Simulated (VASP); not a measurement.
# Sc2CCl2 in VASP: electric field gradients with PBEsol

Aim: the electric field gradients of Sc2CCl2 with PBEsol.

Everything below comes from runs of VASP 6.6.1. Logs are shortened: lines on timing, memory, paths and dates and some standing lists are left out, and cuts for length are marked.

### Step 1. The cell of the first run

The cell holds a slab with vacuum, 5 atoms: a = 3.444 Å, b = 3.444 Å, c = 20.791 Å, α = 90.00°, β = 90.00°, γ = 120.00°.

### Step 2. Electric field gradients, PBEsol

INCAR reads:

```
ALGO = Normal ; EDIFF = 1E-8
ENCUT = 520 ; GGA = PS
ISIF = 2 ; ISMEAR = -1
LASPH = T ; LCHARG = F
LEFG = T ; LREAL = F
LWAVE = F ; NBANDS = 28
NELM = 60 ; PREC = Accurate
SIGMA = 0.02
```

KPOINTS reads:

```
k-points
0
Gamma
  12 12 1
```

POSCAR reads:

```
Sc2CCl2
1.0
    3.4439292920      0.0000000000      0.0000000000
   -1.7219646460      2.9825302560      0.0000000000
    0.0000000000      0.0000000000     20.7910385691
Cl Sc C
2 2 1
Direct
    0.3333333330      0.6666666670      0.6392676600
    0.6666666670      0.3333333330      0.3607323400
    0.6666666670      0.3333333330      0.5591658160
    0.3333333330      0.6666666670      0.4408341840
    0.0000000000      0.0000000000      0.5000000000
```

Potentials or basis: VASP PAW PBE potentials, release 64 (Cl, Sc_sv, C).

Launch:

```console
> cat potpaw_PBE.64/Cl/POTCAR potpaw_PBE.64/Sc_sv/POTCAR potpaw_PBE.64/C/POTCAR > POTCAR
> mpirun -np 1 vasp_std > vasp.out
```

OUTCAR:

```text
EDIFF = 1E-8
   ENCUT = 520
   GGA = PS
   ISIF = 2
   ISMEAR = -1
   LASPH = T
   LREAL = F
   NELM = 60
   PREC = Accurate

 ion  position               nearest neighbor table
   1  0.333  0.667  0.639-   3 2.59   3 2.59   3 2.59
   2  0.667  0.333  0.361-   4 2.59   4 2.59   4 2.59
   3  0.667  0.333  0.559-   5 2.34   5 2.34   5 2.34   1 2.59   1 2.59   1 2.59   4 3.16   4 3.16
                             4 3.16
   4  0.333  0.667  0.441-   5 2.34   5 2.34   5 2.34   2 2.59   2 2.59   2 2.59   3 3.16   3 3.16
                             3 3.16
   5  0.000  0.000  0.500-   3 2.34   4 2.34   3 2.34   4 2.34   3 2.34   4 2.34

  LATTYP: Found a hexagonal cell.
 ALAT       =     3.4439292920
 C/A-ratio  =     6.0370108694

  Lattice vectors:

 A1 = (   3.4439292920,   0.0000000000,   0.0000000000)
 A2 = (  -1.7219646460,   2.9825302560,   0.0000000000)
 A3 = (   0.0000000000,   0.0000000000,  20.7910385691)

Analysis of symmetry for initial positions (statically):
=====================================================================
 Subroutine PRICEL returns:
 Original cell was already a primitive cell.

 Routine SETGRP: Setting up the symmetry group for a
 hexagonal supercell.

 Subroutine GETGRP returns: Found 12 space group operations
 (whereof 12 operations were pure point group operations)
 out of a pool of 24 trial point group operations.

The static configuration has the point symmetry D_3d.

Analysis of symmetry for dynamics (positions and initial velocities):
=====================================================================
 Subroutine PRICEL returns:
 Original cell was already a primitive cell.

 Routine SETGRP: Setting up the symmetry group for a
 hexagonal supercell.

 Subroutine GETGRP returns: Found 12 space group operations
 (whereof 12 operations were pure point group operations)
 out of a pool of 24 trial point group operations.

The dynamic configuration has the point symmetry D_3d.

 Subroutine INISYM returns: Found 12 space group operations
 (whereof 12 operations are pure point group operations),
 and found     1 'primitive' translations

----------------------------------------------------------------------------------------

                                     Primitive cell

  volume of cell :     213.5577

  direct lattice vectors                    reciprocal lattice vectors
     3.443929292  0.000000000  0.000000000     0.290366008  0.167642893  0.000000000
    -1.721964646  2.982530256  0.000000000     0.000000000  0.335285786  0.000000000
     0.000000000  0.000000000 20.791038569     0.000000000  0.000000000  0.048097645

  length of vectors
     3.443929292  3.443929292 20.791038569     0.335285786  0.335285786  0.048097645

  position of ions in fractional coordinates (direct lattice)
     0.333333333  0.666666667  0.639267660
     0.666666667  0.333333333  0.360732340
     0.666666667  0.333333333  0.559165816
     0.333333333  0.666666667  0.440834184
     0.000000000  0.000000000  0.500000000

  ion indices of the primitive-cell ions
   primitive index   ion index
                 1           1
                 2           2
                 3           3
                 4           4
                 5           5

----------------------------------------------------------------------------------------

 KPOINTS: k-points

Automatic generation of k-mesh.
 Grid dimensions read from file:
 generate k-points for:   12   12    1

 Generating k-lattice:

  Cartesian coordinates                     Fractional coordinates (reciprocal lattice)
     0.024197167  0.013970241  0.000000000     0.083333333 -0.000000000  0.000000000
     0.000000000  0.027940482  0.000000000     0.000000000  0.083333333  0.000000000
     0.000000000  0.000000000  0.048097645     0.000000000  0.000000000  1.000000000

  Length of vectors
[... 41 lines left out ...]
   ISTART =      0    job   : 0-new  1-cont  2-samecut
   ICHARG =      2    charge: 1-file 2-atom 10-const
   ISPIN  =      1    spin polarized calculation?
   LNONCOLLINEAR =      F non collinear calculations
   LSORBIT =      F    spin-orbit coupling
   LASPH  =      T    aspherical Exc in radial PAW
   ENCUT  =  520.0 eV  38.22 Ry    6.18 a.u.   6.40  6.40 38.66*2*pi/ulx,y,z
   NELM   =     60;   NELMIN=  2; NELMDL= -5     # of ELM steps
   EDIFF  = 0.1E-07   stopping-criterion for ELM
   LREAL  =      F    real-space projection
   EDIFFG = 0.1E-06   stopping-criterion for IOM
   NSW    =      0    number of steps for IOM
   IBRION =     -1    ionic relax: 0-MD 1-quasi-New 2-CG
   NFREE  =      0    steps in history (QN), initial steepest desc. (CG)
   ISIF   =      2    stress and relaxation
   ISYM   =      2    0-nonsym 1-usesym 2-fastsym
   POTIM  = 0.5000    time-step for ionic-motion
   TEBEG  =    0.0;   TEEND  =   0.0 temperature during run
   PSTRESS=    0.0 pullay stress
   NELECT =      40.0000    total number of electrons
   NUPDOWN=      -1.0000    fix difference up-down
   EMIN   =  10.00;   EMAX   =-10.00  energy-range for DOS
   EFERMI =   0.00;   METHOD = LEGACY
   ISMEAR =    -1;   SIGMA  =   0.02  broadening in eV -4-tet -1-fermi 0-gaus
   EFERMI_NEDOS =   21; number of points for ismear=-14 and -15
   IALGO  =     38    algorithm
   IMIX   =      4    mixing-type and parameters
     AMIX     =   0.40;   BMIX     =  1.00
     AMIX_MAG =   1.60;   BMIX_MAG =  1.00
  volume/ion in A,a.u.               =      42.71       288.23
  Fermi-wavevector in a.u.,A,eV,Ry     =   0.936677  1.770062 11.937253  0.877363
  Thomas-Fermi vector in A             =   2.063710
   LORBIT       =      0    0 simple, 1 ext, 2 COOP (PROOUT), +10 PAW based schemes
   GGA     = PS    functional components
   LHFCALC =     F    Hartree Fock is set to
   AEXX    =    0.0000 exact exchange contribution
   IVDW    =     0    specifies the selected vdW correction
   LEPSILON=     F    determine dielectric tensor
   LRPA    =     F    only Hartree local field effects (RPA)
 non-spin polarized calculation
  energy-cutoff  :      520.00
  volume of cell :      213.56
 maximum number of plane-waves:      5807
 NGX is ok and might be reduce to    28
   NGX = 13   NGY = 13   NGZ = 77

 number of electron      39.9999995 magnetization

 Free energy of the ion-electron system (eV)
  ---------------------------------------------------
  ext. energy  EPLUGINS =         0.00000000
  ---------------------------------------------------
  free energy    TOTEN  =       -34.80238669 eV

  energy without entropy =      -34.80238669  energy(sigma->0) =      -34.80238669

 E-fermi :  -1.5837     XC(G=0):  -4.6622

 val. band max:       -1.9922311418   @ k =   0.0000   0.0000   0.0000
 cond. band min:      -1.1704230878   @ k =   0.5000   0.0000   0.0000
 fundamental gap:      0.8218080541
 Fermi energy:        -1.5837451883

 k-point     1 :       0.0000    0.0000    0.0000
  band No.  band energies     occupation
      1     -50.1672      2.00000
      2     -50.1205      2.00000
      3     -29.0694      2.00000
      4     -28.8026      2.00000
      5     -28.7954      2.00000
      6     -28.7954      2.00000
[... 578 lines left out ...]
     27       3.4656      0.00000
     28       3.7554      0.00000

------------------------ aborting loop because EDIFF is reached ----------------------------------------

  FORCE on cell =-STRESS in cart. coord.  units (eV):
  Direction    XX          YY          ZZ          XY          YZ          ZX
  --------------------------------------------------------------------------------------
  -------------------------------------------------------------------------------------
  Total       -1.7111196     -1.7111196     -1.2231425      0.0000000      0.0000000      0.0000000
  in kB      -12.8373591    -12.8373591     -9.1764004      0.0000000      0.0000000      0.0000000
  external PRESSURE =     -11.6170395 kB  Pullay stress =       0.0000000 kB

 VOLUME and BASIS-vectors are now :
 -----------------------------------------------------------------------------
  energy-cutoff  :      520.00
  volume of cell :      213.56
      direct lattice vectors                 reciprocal lattice vectors
     3.443929292  0.000000000  0.000000000     0.290366008  0.167642893  0.000000000
    -1.721964646  2.982530256  0.000000000     0.000000000  0.335285786  0.000000000
     0.000000000  0.000000000 20.791038569     0.000000000  0.000000000  0.048097645

 POSITION                                       TOTAL-FORCE (eV/Angst)
 -----------------------------------------------------------------------------------
     -0.00000      1.98835     13.29104         0.000000      0.000000     -0.190497
      1.72196      0.99418      7.50000        -0.000000      0.000000      0.190497
      1.72196      0.99418     11.62564         0.000000     -0.000000     -0.029667
     -0.00000      1.98835      9.16540        -0.000000      0.000000      0.029667
      0.00000      0.00000     10.39552        -0.000000      0.000000      0.000000
 -----------------------------------------------------------------------------------
    total drift:                               -0.000000      0.000000     -0.000000

  FREE ENERGIE OF THE ION-ELECTRON SYSTEM (eV)
  ---------------------------------------------------
  free  energy   TOTEN  =       -34.8023866885 eV

  energy  without entropy=      -34.8023866885  energy(sigma->0) =      -34.80238669

 Electric field gradients (V/A^2)
---------------------------------------------------------------------
 ion       V_xx      V_yy      V_zz      V_xy      V_xz      V_yz
---------------------------------------------------------------------
   1      -6.184    -6.184    12.368     0.000     0.000    -0.000
   2      -6.184    -6.184    12.368     0.000     0.000    -0.000
   3      -1.253    -1.253     2.505     0.000    -0.000     0.000
   4      -1.253    -1.253     2.505     0.000    -0.000     0.000
   5      -0.140    -0.140     0.279     0.000    -0.000     0.000
---------------------------------------------------------------------

 Electric field gradients after diagonalization (V/A^2)
 (convention: |V_zz| > |V_xx| > |V_yy|)
----------------------------------------------------------------------
 ion       V_xx      V_yy      V_zz     asymmetry (V_yy - V_xx)/ V_zz
----------------------------------------------------------------------
   1      -6.185    -6.184    12.368       0.000
   2      -6.185    -6.184    12.368       0.000
   3      -1.253    -1.252     2.505       0.000
   4      -1.253    -1.252     2.505       0.000
   5      -0.140    -0.139     0.279       0.003
----------------------------------------------------------------------

           NMR quadrupolar parameters

 Cq : quadrupolar parameter    Cq=e*Q*V_zz/h
 eta: asymmetry parameters     (V_yy - V_xx)/ V_zz
 Q  : nuclear electric quadrupole moment in mb (millibarn)
----------------------------------------------------------------------
 ion       Cq(MHz)       eta       Q (mb)
----------------------------------------------------------------------
   1       0.030       0.000       1.000
   2       0.030       0.000       1.000
   3       0.006       0.000       1.000
   4       0.006       0.000       1.000
   5       0.001       0.003       1.000
----------------------------------------------------------------------
```

Wall time 2.3 min (1 thread of Intel Xeon 6975P-C (Granite Rapids), shared host); peak memory 0.4 GiB.

Results:

| Item | Value |
| --- | --- |
| Free energy | -34.8024 eV |
| Largest force | 0.190 eV/Å |
| Band gap on the k mesh | 0.82 eV (least direct gap 1.11 eV) |
| Largest electric field gradient by atom | Cl +12.4; Sc +2.5; C +0.3 V/Å² |

Forces in eV/Å, atoms in the order of the input:
```
Cl   0.000  0.000 -0.190
Cl   0.000  0.000  0.190
Sc   0.000  0.000 -0.030
Sc   0.000  0.000  0.030
C    0.000  0.000  0.000
```

Electric field gradients, principal values (V/Å²):
```csv
atom,least,middle,greatest (by size)
1 Cl,-6.184,-6.185,12.368
2 Cl,-6.184,-6.185,12.368
3 Sc,-1.252,-1.253,2.505
4 Sc,-1.252,-1.253,2.505
5 C,-0.139,-0.140,0.279
```

Caveat: there is no dipole correction, which matters where the two faces differ; without QUAD_EFG the Cq values of the log hold for a quadrupole moment of 1 mb, not for the nuclei; the PAW data sets were made with another functional, which shifts forces and pressure a little.
